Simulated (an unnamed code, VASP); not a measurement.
# Cross-check of HfS2 between VASP and the unnamed code, part 2 of 2

Wanted: the spread between two codes on one cell, functional and k mesh. Of the first pair: The structure shown is the start of the unnamed-code relaxation below; VASP solves that cell, so the two are compared at the walk's first step.

VASP 6.6.1 and the unnamed code.

So far: The starting structure; the unnamed code: relaxation, PBE; VASP: single point, PBE, start cell, pair 1.

## 3. VASP: single point, PBE, start cell, pair 1 (continued)

Level of this step: PBE; plane waves and PAW (Hf_pv, S) (VASP).

Numbers of over 12 decimals in the logs are rounded to 6 here.

From OUTCAR (step 3):

```text
ion  position               nearest neighbor table
   1  0.000  0.000  0.318-   2 2.51   2 2.51   2 2.51   3 2.51   3 2.51   3 2.51
   2  0.667  0.333  0.367-   1 2.51   1 2.51   1 2.51
   3  0.333  0.667  0.268-   1 2.51   1 2.51   1 2.51

  LATTYP: Found a hexagonal cell.
 ALAT       =     3.5507350000
 C/A-ratio  =     8.3393674831

 Subroutine GETGRP returns: Found  6 space group operations
 (whereof  6 operations were pure point group operations)

The static configuration has the point symmetry C_3v.

 Found      8 irreducible k-points:

   k-points           NKPTS =      8   k-points in BZ     NKDIM =      8   number of bands    NBANDS=     17

   dimension x,y,z NGX =    24 NGY =   24 NGZ =  196
   dimension x,y,z NGXF=    48 NGYF=   48 NGZF=  392

   ENCUT  =  400.0 eV  29.40 Ry    5.42 a.u.   5.79  5.79 48.29*2*pi/ulx,y,z

   NELECT =      22.0000    total number of electrons

 k-points in reciprocal lattice and weights: Automatic mesh
   0.00000000  0.00000000  0.00000000       0.020
   0.14285714 -0.00000000  0.00000000       0.122
   0.28571429 -0.00000000  0.00000000       0.122
   0.42857143 -0.00000000  0.00000000       0.122
   0.14285714  0.14285714  0.00000000       0.122
   0.28571429  0.14285714  0.00000000       0.245
   0.42857143  0.14285714  0.00000000       0.122
   0.28571429  0.28571429  0.00000000       0.122

 dipolmoment           0.000000      0.000000     -0.000741 electrons x Angstroem

 average (electrostatic) potential at core
       1 -46.5627       2 -94.7323       3 -94.7223

 E-fermi :  -3.7268

 k-point     1 :       0.0000    0.0000    0.0000
  band No.  band energies     occupation
    ...
      7      -6.9617      2.00000
      8      -6.9617      2.00000
      9      -5.3602      2.00000
     10      -4.2553      1.99995
     11      -4.2553      1.99995
     12      -2.2108      0.00000
     13      -2.2108      0.00000
     14      -1.5449      0.00000
     15       1.1050      0.00000
     16       1.5469      0.00000
    ...

 k-point     2 :       0.1429   -0.0000    0.0000
  band No.  band energies     occupation
    ...
      7      -7.4454      2.00000
      8      -6.8442      2.00000
      9      -5.5599      2.00000
     10      -4.9494      2.00000
     11      -4.7665      2.00000
     12      -2.3114      0.00000
     13      -1.5435      0.00000
     14      -1.1131      0.00000
     15       0.7583      0.00000
     16       1.4697      0.00000
    ...

 k-point     3 :       0.2857   -0.0000    0.0000
  band No.  band energies     occupation
    ...
      7      -7.6614      2.00000
      8      -7.0677      2.00000
      9      -6.7078      2.00000
     10      -5.2778      2.00000
     11      -5.0766      2.00000
     12      -2.8383      0.00000
     13      -0.6325      0.00000
     14      -0.4218      0.00000
     15       1.1376      0.00000
     16       1.6881      0.00000
    ...

  Total        2.5968746      2.5968751      1.2297245      0.0000004      0.0000000      0.0000000
  in kB       12.8689465     12.8689489      6.0939635      0.0000021      0.0000000      0.0000000
  external PRESSURE =      10.6106196 kB  Pullay stress =       0.0000000 kB

  energy-cutoff  :      400.00
  volume of cell :      323.31
      direct lattice vectors                 reciprocal lattice vectors
     3.550735000  0.000000000  0.000000000     0.281631831  0.162600153  0.000000000
    -1.775367000  3.075027000  0.000000000     0.000000000  0.325200397  0.000000000
     0.000000000  0.000000000 29.610884000     0.000000000  0.000000000  0.033771366

 POSITION                                       TOTAL-FORCE (eV/Angst)
 -----------------------------------------------------------------------------------
      0.00000      0.00000      9.40338         0.000000      0.000000     -0.035471
      1.77537      1.02501     10.85430        -0.000000      0.000000      0.450858
      0.00000      2.05002      7.94886        -0.000000      0.000000     -0.415386
 -----------------------------------------------------------------------------------
    total drift:                                0.000523      0.000000     -0.000133

  FREE ENERGIE OF THE ION-ELECTRON SYSTEM (eV)
  ---------------------------------------------------
  free  energy   TOTEN  =       -22.8540813749 eV

  energy  without entropy=      -22.8540788297  energy(sigma->0) =      -22.85408010

 vacuum level on the upper side and lower side of the slab         1.944         1.956

 total charge
# of ion       s       p       d       tot
------------------------------------------
    1        0.320   6.570   1.495   8.384
    2        1.343   2.447   0.000   3.789
    3        1.343   2.445   0.000   3.788
--------------------------------------------------
tot          3.005  11.462   1.495  15.962

[... 3 further parts left out ...]
```

## 4. Differences

Known differences besides the potentials themselves: the unnamed code cuts the interaction across the vacuum, VASP repeats the sheet with a dipole correction (LDIPOL); the data sets hold 38 valence electrons in the unnamed code (on its default PAW (the set named soft_2) files) and 22 in VASP; the cutoff is 420 eV in the unnamed code and 400 eV in VASP. Total energies have different zeros and are not compared.

Forces (eV/Å; atoms numbered as in POSCAR):

```
atom       unnamed x, y, z          VASP x, y, z
 Hf1  0.000, 0.000, -0.035  0.000, 0.000, -0.035
  S2   0.000, 0.000, 0.513   0.000, 0.000, 0.451
  S3  0.000, 0.000, -0.478  0.000, 0.000, -0.415
```

The forces differ by 30 meV/Å r.m.s., which is 14.4 % of the r.m.s. force of 0.205 eV/Å (both taken over all components). Where the cell holds vacuum, a pressure given here is an average over it and none of the material.

## 5. The unnamed code: relaxation, PBE

This run makes the geometry at which the two programs are then compared.

The structure compared here is the end of the unnamed-code relaxation.

This is the run of step 2 again, met here at its other cell.

## 6. VASP: single point, PBE, relaxed cell, pair 2

The same cell, functional, mesh and smearing now go to VASP, with its own data sets.

Input file INCAR:

```
SYSTEM = HfS2
PREC = Accurate
ENCUT = 400
EDIFF = 1E-06
NELM = 120
ISMEAR = -1
SIGMA = 0.05
LREAL = .FALSE.
ALGO = Normal
GGA = PE
NBANDS = 17
LASPH = .TRUE.
LORBIT = 11
LWAVE = .FALSE.
LCHARG = .FALSE.
ISIF = 2
LDIPOL = .TRUE.
IDIPOL = 3
DIPOL = 0.5 0.5 0.318
LVHAR = .TRUE.
GGA_COMPAT = .FALSE.
EFERMI = MIDGAP
NELMDL = -8
```

Input file POSCAR:

```
HfS2
1.0
    3.6540882829      0.0000000029      0.0000000000
   -1.8270441440      3.1645332792      0.0000000000
    0.0000000000      0.0000000000     29.6108840094
Hf S
1 2
Direct
    0.0000000000      0.0000000000      0.3175237564
    0.6666666667      0.3333333333      0.3663271801
    0.3333333333      0.6666666667      0.2687226531
```

Input file KPOINTS:

```
Automatic mesh
0
Gamma
7 7 1
0 0 0
```

PAW data sets: Hf_pv and S (PBE family, release 64).

The run is started by

```sh
$ mpirun -np 1 vasp_std
```

What it wrote:

```text
[... set-up lines as in an earlier step ...]
 entering main loop
       N       E                     dE             d eps       ncg     rms          rms(c)
DAV:   1     0.103484497191E+03    0.10348E+03   -0.82801E+03   344   0.743E+02
DAV:   2    -0.960257073939E+01   -0.11309E+03   -0.10967E+03   354   0.157E+02
DAV:   3    -0.245934313582E+02   -0.14991E+02   -0.14833E+02   366   0.564E+01
DAV:   4    -0.248238371057E+02   -0.23041E+00   -0.22992E+00   384   0.896E+00
[...]
DAV:  24    -0.229179412495E+02   -0.31783E-05   -0.60801E-08   317   0.806E-04    0.920E-04
DAV:  25    -0.229179438934E+02   -0.26438E-05   -0.73798E-08   291   0.651E-04    0.495E-04
DAV:  26    -0.229179447499E+02   -0.85649E-06   -0.11248E-08   311   0.288E-04
   1 F= -.22917945E+02 E0= -.22917945E+02  d E =-.263867E-06
```

From OUTCAR (step 6):

```text
  Total       -0.2782633     -0.2782633     -0.2113702      0.0000000      0.0000000      0.0000000
  in kB       -1.3020463     -1.3020463     -0.9890409      0.0000000      0.0000000      0.0000000
  external PRESSURE =      -1.1977112 kB  Pullay stress =       0.0000000 kB

 POSITION                                       TOTAL-FORCE (eV/Angst)
 -----------------------------------------------------------------------------------
      0.00000      0.00000      9.40216        -0.000000      0.000000     -0.000000
      1.82704      1.05484     10.84727         0.000000     -0.000000     -0.064112
     -0.00000      2.10969      7.95712         0.000000      0.000000      0.064112
 -----------------------------------------------------------------------------------
    total drift:                               -0.000000      0.000000     -0.063776

  FREE ENERGIE OF THE ION-ELECTRON SYSTEM (eV)
  ---------------------------------------------------
  free  energy   TOTEN  =       -22.9179447499 eV

  energy  without entropy=      -22.9179444860  energy(sigma->0) =      -22.91794462

[... 1 part as in an earlier step ...]

[... 2 further parts left out ...]
[key lines of the parts left out:]
E-fermi :  -3.8923
```

## 7. Differences

What differs besides the data sets and the points named for the pairs above, as far as they apply: the data sets hold 38 valence electrons in the unnamed code (on its default PAW (the set named soft_2) files) and 22 in VASP. Total energies have different zeros and are not compared.

Compared:

```
              quantity  unnamed  VASP  difference
gap on the k mesh (eV)   1.345  1.357      -0.012
```

Forces (eV/Å; atoms numbered as in POSCAR):

```
atom       unnamed x, y, z          VASP x, y, z
 Hf1   0.000, 0.000, 0.001   0.000, 0.000, 0.000
  S2  0.000, 0.000, -0.001  0.000, 0.000, -0.064
  S3   0.000, 0.000, 0.001   0.000, 0.000, 0.064
```

The forces differ by 30 meV/Å r.m.s., where the r.m.s. force is 0.001 eV/Å in the unnamed code and 0.030 eV/Å in VASP: the atoms lie near their places of rest in the unnamed code, so a percentage would say little (all taken over all components). A gap on the mesh is an upper bound, since the band edges may lie between its points; neither run holds spin-orbit coupling, which can move the band edges of a compound of Hf. Where the cell holds vacuum, a pressure given here is an average over it and none of the material.

## 8. Summary of results

```
r.m.s. force difference (single point, PBE, start cell, pair 1)   : 14 % of the r.m.s. force
r.m.s. force difference (single point, PBE, relaxed cell, pair 2) : 30 meV/Å
```

The r.m.s. force difference is 14 % of the r.m.s. force (single point, PBE, start cell, pair 1), beyond the 3 % picked in this series as the mark of a large difference. The data sets hold unlike numbers of valence electrons (38 in the unnamed code and 22 in VASP), so part of the differences may come from the potentials. What causes the difference of the single point, PBE, start cell, pair 1 pair stays open here. What causes the difference of the single point, PBE, relaxed cell, pair 2 pair stays open here. How closely two codes agree says nothing of how well the functional describes the real material.

[Lines on the potential files, build, host, timing and source positions are cut from VASP's logs without a mark.]

[Logs are printed without paths, hosts, clocks, repeated set-up lines and the standing remarks that a program may print on its own settings, such as how far it seeks lower states.]

[Hosts, paths, dates, database ids (printed as entryN), source tags and the programs' standing remarks are cut or masked in the printed files.]

[VASP runs that did not converge can be left out without a line of their own.]
